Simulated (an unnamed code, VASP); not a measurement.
**ZnSe (Stilleite) in two plane-wave programs**

Aim: how closely do two programs agree when they are given the same cell, functional and k mesh? The cell is taken from a series of runs on this material, whose earlier steps may have relaxed, scaled, displaced or heated it; both programs get it as it stands.

Method: plane waves, with VASP 6.6.1 beside it; LDA, in the unnamed code.

**1. Starting point**

It takes space group R3m (No. 160, trigonal). The conventional cell has a = 3.858 Å, b = 3.858 Å, c = 9.775 Å, α = 90.00°, β = 90.00°, γ = 120.00°. Nearest to Zn lie 4 Se at 2.39 to 2.40 Å. Se has 4 Zn at 2.39 to 2.40 Å nearest. Farther neighbours and most contacts between anions are not listed.

Coordinates:

```cif
data_structure
_symmetry_space_group_name_H-M 'P 1'
_symmetry_Int_Tables_number 1
_cell_length_a 3.9469
_cell_length_b 3.9469
_cell_length_c 3.9469
_cell_angle_alpha 58.515
_cell_angle_beta 58.515
_cell_angle_gamma 58.515
_cell_volume 42.00
loop_
_atom_site_label
_atom_site_type_symbol
_atom_site_fract_x
_atom_site_fract_y
_atom_site_fract_z
_atom_site_occupancy
Zn1 Zn 0.99789 0.99789 0.99789 1
Se2 Se 0.75211 0.75211 0.75211 1
```

**2. The unnamed code: zone-centre phonons, LDA**

The unnamed code runs on its PAW soft_1 files.

Second derivatives magnify differences that forces hide, and they need a tight electronic threshold.

The input, input.yaml:

```yaml
crystal:
  lattice:
    - [0.062525751, 2.790527668, 2.790527668]
    - [2.790527668, 0.062525751, 2.790527668]
    - [2.790527668, 2.790527668, 0.062525751]
  atoms:
    - { symbol: Zn, position: [-0.0021134193, -0.0021134193, -0.0021134193] }
    - { symbol: Se, position: [0.7521134193, 0.7521134193, 0.7521134193] }
kpoints:
  mp_grid: { grid: [12, 12, 12] }
hamiltonian:
  xc: lda
  pseudopotentials: { kind: paw, paw: { folder: soft_1 }, xc_functional: pbe }
scf:
  occupations: { method: fixed }
output:
  eigenvalues: true
phonons:
  method: dfpt
  dielectric: true
  rigid_motions: translations
```

Run with:

```console
> dft run input.yaml --threads 4 --pin off --max-ram 10240MiB --backend cpu --events-out ev --progress --plain --runs-dir out
```

Numbers of over 12 decimals in the logs are rounded to 6 here.

The program printed:

```text
Engine: dft, aarch64-unknown-linux-gnu
Pseudopotentials: kind: paw
Pseudopotential: Zn, paw, valence charge 12, recommended cutoff 420 eV (normal), soft_1/Zn.paw
Pseudopotential: Se, paw, valence charge 16, recommended cutoff 420 eV (normal), soft_1/Se.paw
Functional definition: SPW92
  exchange = slater_x
  correlation = pw_c
Crystal: 2 atoms, lattice volume = 41.999 Å³
Basis set: ecut = 420 eV, 851 PW (Γ), exchange–correlation on 54×54×54 points (8 copies of the dense FFT grid, shifted against one another)
Bands: 18, of which v1, the nominal top of the filled ones, is band 14 counted from 1 (13 counted from 0)
Symmetry: 6 space group operations
k-points: 476 of 1728 (irreducible under 2 space group operations, time reversal used)
Non-local potential: Zn, projectors of the file, l = 0: 2, l = 1: 2, l = 2: 3, l = 3: 1
Non-local potential: Se, projectors of the file, l = 0: 2, l = 1: 2, l = 2: 3, l = 3: 1
PAW form: soft (Blöchl's): semilocal exchange-correlation on the pseudo side does not see the compensation charge
PAW frozen core: Zn, regenerated for the run's functional, and the local potential with it (the file was generated under x = pbe(κ = 0.804, μ = 0.219515), c = pbe(β = 0.066725))
PAW frozen core: Se, regenerated for the run's functional, and the local potential with it (the file was generated under x = pbe(κ = 0.804, μ = 0.219515), c = pbe(β = 0.066725))
PAW one-centre angular grid: Zn, 590 points (default); XC on 64 Gauss nodes
PAW one-centre angular grid: Se, 590 points (default); XC on 64 Gauss nodes
Initial density: superposition of atomic densities (chi_scale 0.1, normalization cell, long waves kept (reshape's long-wave potential 0.00 eV rms))
Initial wavefunctions: pseudopotential atomic-orbital guess
Functional: x = slater, c = lda
SCF iter   1: F=—  HF=-8631.183455 eV  |F-HF|=—  |Δ(HF+E_count)|=         —  Δρ=5.99e-2  dr2=9.62e-1  ethr=3.10e-3  ⟨swp⟩=4.3  Hψ=41131  notcnv=0  defer=779
preconditioner: auto → none  [insulator: Δε(μ)=1.268 eV  Ē_g=13.153 eV  n_scr=14 (ndim 8)  ℏωp=24.3 eV  f_vac=0.029  ε∞_Penn≈4.4]
SCF iter   2: F=—  HF=-8630.936602 eV  |F-HF|=—  |Δ(HF+E_count)|=   2.47e-1  Δρ=2.72e-2  dr2=1.88e-1  ethr=3.10e-3  ⟨swp⟩=3.0  Hψ=18887  notcnv=0  defer=880
SCF iter   3: F=—  HF=-8630.853469 eV  |F-HF|=—  |Δ(HF+E_count)|=   8.31e-2  Δρ=1.19e-2  dr2=3.14e-2  ethr=6.71e-4  ⟨swp⟩=2.0  Hψ=17101  notcnv=0  defer=909
SCF iter   4: F=—  HF=-8630.845209 eV  |F-HF|=—  |Δ(HF+E_count)|=   8.26e-3  Δρ=2.74e-3  dr2=1.70e-3  ethr=1.12e-4  ⟨swp⟩=2.6  Hψ=16530  notcnv=0  defer=941
SCF iter   5: F=—  HF=-8630.845535 eV  |F-HF|=—  |Δ(HF+E_count)|=   3.26e-4  Δρ=9.70e-4  dr2=2.82e-4  ethr=6.09e-6  ⟨swp⟩=2.2  Hψ=14836  notcnv=0  defer=949
SCF iter   6: F=—  HF=-8630.845573 eV  |F-HF|=—  |Δ(HF+E_count)|=   3.79e-5  Δρ=6.00e-5  dr2=1.06e-6  ethr=1.01e-6  ⟨swp⟩=2.0  Hψ=16187  notcnv=0  defer=944
SCF iter   7: F=—  HF=-8630.845572 eV  |F-HF|=—  |Δ(HF+E_count)|=   1.35e-6  Δρ=1.76e-5  dr2=1.55e-7  ethr=3.80e-9  ⟨swp⟩=2.0  Hψ=15232  notcnv=0  defer=105
SCF iter   8: F=—  HF=-8630.845572 eV  |F-HF|=—  |Δ(HF+E_count)|=   6.59e-8  Δρ=7.65e-6  dr2=1.24e-8  ethr=5.53e-10  ⟨swp⟩=2.2  Hψ=14963  notcnv=0  defer=105
SCF iter   9: F=—  HF=-8630.845572 eV  |F-HF|=—  |Δ(HF+E_count)|=   2.50e-9  Δρ=2.02e-6  dr2=9.46e-10  ethr=4.44e-11  ⟨swp⟩=2.3  Hψ=12394  notcnv=0  defer=105
SCF iter  10: F=-8630.845572 eV  HF=-8630.845572 eV  |F-HF|=1.82e-11  |Δ(HF+E_count)|=  2.36e-10  Δρ=2.16e-7  dr2=9.42e-12  ethr=1.00e-12  ⟨swp⟩=8.6  Hψ=55278  notcnv=0
SCF 1 converged in 10 iterations: F = -8630.845572 eV  dr2 = 9.42e-12
  greatest PAW one-centre occupation: 1.000 electrons in one spin orbital (limit 2), on the Se atom at site 1 (counted from 0), in its partial waves of l = 2
NSCF: frozen V_eff on 5 k-points
DFPT response loops at Γ: preconditioner auto → none (the input reference at scf.mixing.eps_inf says where Resta's filter doesn't serve); β = 0.50; Broyden in place of MSR1
── the response to a field inside a basis, on 14×14×14 k-points: an SCF that follows is theirs, and a resumed run solves both again ──
Bands: 15, of which v1, the nominal top of the filled ones, is band 14 counted from 1 (13 counted from 0)
k-points: 280
Initial density: handed on by an earlier stage of this run
Initial wavefunctions: pseudopotential atomic-orbital guess (no wavefunctions were taken with the density)
Eigensolver: Dense (280 Hₖ)
SCF iter   1: F=—  HF=-8630.844189 eV  |F-HF|=—  |Δ(HF+E_count)|=         —  Δρ=1.51e-4  dr2=2.86e-6  ethr=1.00e-1
preconditioner: auto → none  [insulator: Δε(μ)=1.352 eV  Ē_g=9.817 eV  n_scr=14 (ndim 8)  ℏωp=24.3 eV  f_vac=0.084  ε∞_Penn≈7.1]
SCF iter   2: F=—  HF=-8630.844187 eV  |F-HF|=—  |Δ(HF+E_count)|=   1.35e-6  Δρ=1.59e-4  dr2=4.50e-6  ethr=1.02e-8
SCF iter   3: F=—  HF=-8630.844189 eV  |F-HF|=—  |Δ(HF+E_count)|=   1.83e-6  Δρ=1.31e-4  dr2=4.10e-6  ethr=1.02e-8
SCF iter   4: F=-8630.844187 eV  HF=-8630.844187 eV  |F-HF|=1.51e-8  |Δ(HF+E_count)|=   2.08e-6  Δρ=1.11e-5  dr2=2.52e-8  ethr=1.02e-8
SCF 1 converged in 4 iterations: F = -8630.844187 eV  dr2 = 2.52e-8
DFPT response loops at Γ: mixed as the last ones told, above
WARN: field response: ε∞ stands inside a basis, on 14×14×14 points; the force constants stand on the 12×12×12 k-mesh, whose period is 12.31 times the interband length at k = (0.0000, 0.0000, 0.0000), direct gap 1.257 eV, under 14: take them and everything formed from them as unconverged, and compare with a denser kpoints.mp_grid
SCF converged after 10 iterations
Free energy (F): -8630.845572 eV
Harris-Foulkes:  -8630.845572 eV  (|F-HF|=1.82e-11)
Internal energy: -8630.845572 eV  (E = F + TS)
E sigma→0 (E₀):  -8630.845572 eV
Fermi energy:    7.424338 eV
--- Per-component energies (eV) ---
  E_band       = -376.067202
  E_kinetic    = 261.539732
  E_local      = -4726.895507  (includes V_loc(G=0)·N_el)
  E_nonlocal   = 471.591108
  E_hartree    = 2188.962750
  E_xc         = -163.551868
  E_vxc        = -143.544609  (∫ρ·V_xc dr)
  E_paw        = -3871.012956  (= ΣΔE_a)
  E_vpaw       = -616.682833  (= ΣTr[D̂ρ^β])
  E_aug_tail   = -0.000682  (compensation charges beyond the density's cutoff)
  E_ewald      = -2795.252653
  E_core_change = 3.774503  (= ΣΔE_core)
  E_smearing   = -0.000000  (= −TS)
  E_closure    = -0.000000  (closes the sum)
  Σ components = -8630.845572   (vs F -8630.845572, Δ=0.00e0)
--- Band table (eV; the first three rows and the last of 476) ---
  k-point 0: bands = [... 10 lower, 0.8014, 7.1832, 7.4243, 7.4243, 8.6813, 12.7801, 13.1818, 13.1818]
  k-point 1: bands = [... 10 lower, 0.8007, 6.5787, 7.1357, 7.3380, 9.3063, 12.9345, 13.1010, 13.3127]
  k-point 2: bands = [... 10 lower, 0.8005, 5.3239, 6.9162, 7.1200, 9.9129, 13.1778, 13.3763, 13.5969]
  k-point 475: bands = [... 10 lower, 0.9523, 1.4367, 6.4845, 6.4845, 10.1235, 13.8319, 13.8319, 15.9205]
--- Phonons (Γ-DFPT): 2 representative perturbations + reference, on 476 of 1728 k-points (Σ response iterations 6) ---
  k mesh reduced under 2 symmetry operations, with k and −k counted as one. Each operation leaves every solved perturbation unchanged. A smaller set is not considered because the run solves the response to a homogeneous field
  ASR residual: 1.961e-4 → 0.000e0 eV/Å²; symmetrization residual: 9.077e-6 eV/Å²
  ASR residual per site (eV/Å²): 1.96e-4 1.50e-6
  Γ frequencies (cm⁻¹): 0.00 0.00 0.00 225.53 228.24 228.24
  ε∞ (high-frequency dielectric tensor):
        7.466760     0.068765     0.068765
        0.068765     7.466760     0.068765
        0.068765     0.068765     7.466760
  ε⁰ (static dielectric tensor: ions relaxed, cell fixed):
        9.828750     0.176880     0.176880
        0.176880     9.828750     0.176880
        0.176880     0.176880     9.828750
  ε⁰ − ε∞ (ionic part):
        2.361990     0.108114     0.108114
        0.108114     2.361990     0.108114
        0.108114     0.108114     2.361990
  softest optical mode at Γ: 225.53 cm⁻¹; the repairs (sum rule, projections) moved no ω² at Γ by more than (1.04 cm⁻¹)²
  Born effective charges Z* (e; rows j = field, columns β = displacement):
    site 0:
         1.92913    0.03588    0.03588
         0.03588    1.92913    0.03588
         0.03588    0.03588    1.92913
    site 1:
        -1.92913   -0.03588   -0.03588
        -0.03588   -1.92913   -0.03588
        -0.03588   -0.03588   -1.92913
  Z* charge neutrality: 5.711e-4 e pre-enforcement
  solved inside a basis spanned on kpoints, on 14×14×14 k-points transformed towards the longest dipole: ε∞ is read to err by 2.1e-2, Z* by 1.7e-2 e (field_mesh: kpoints solves on kpoints); Z* is corrected for what the basis lacks
  optical modes at Γ without the LO–TO term, one row a degenerate level:
      ω (cm⁻¹)  modes    IR ((D/Å)²/amu)
        225.53      1             2.5823
        228.24      2             4.6240
  optical modes at Γ + LO–TO along q̂ = [1.0000, 0.0000, 0.0000]:
      ω (cm⁻¹)  modes    IR ((D/Å)²/amu)
        226.46      1             2.4945
        228.24      1             2.3120
        260.79      1             2.3998
  optical modes at Γ + LO–TO along q̂ = [0.0000, 1.0000, 0.0000]:
      ω (cm⁻¹)  modes    IR ((D/Å)²/amu)
        226.46      1             2.4945
        228.24      1             2.3120
        260.79      1             2.3998
  optical modes at Γ + LO–TO along q̂ = [0.0000, 0.0000, 1.0000]:
      ω (cm⁻¹)  modes    IR ((D/Å)²/amu)
        226.46      1             2.4945
        228.24      1             2.3120
        260.79      1             2.3998
```

It took 61 s on 4 threads of Arm Neoverse V2, shared host; peak memory 1.6 GiB.

[end of part 1 of 2]

[Lines on the potential files, build, host, timing and source positions are cut from VASP's logs without a mark.]

[Logs are printed without paths, hosts, clocks, repeated set-up lines and the standing remarks that a program may print on its own settings, such as how far it seeks lower states.]

[Hosts, paths, dates, database ids (printed as entryN), source tags and the programs' standing remarks are cut or masked in the printed files.]

[VASP runs that did not converge can be left out without a line of their own.]
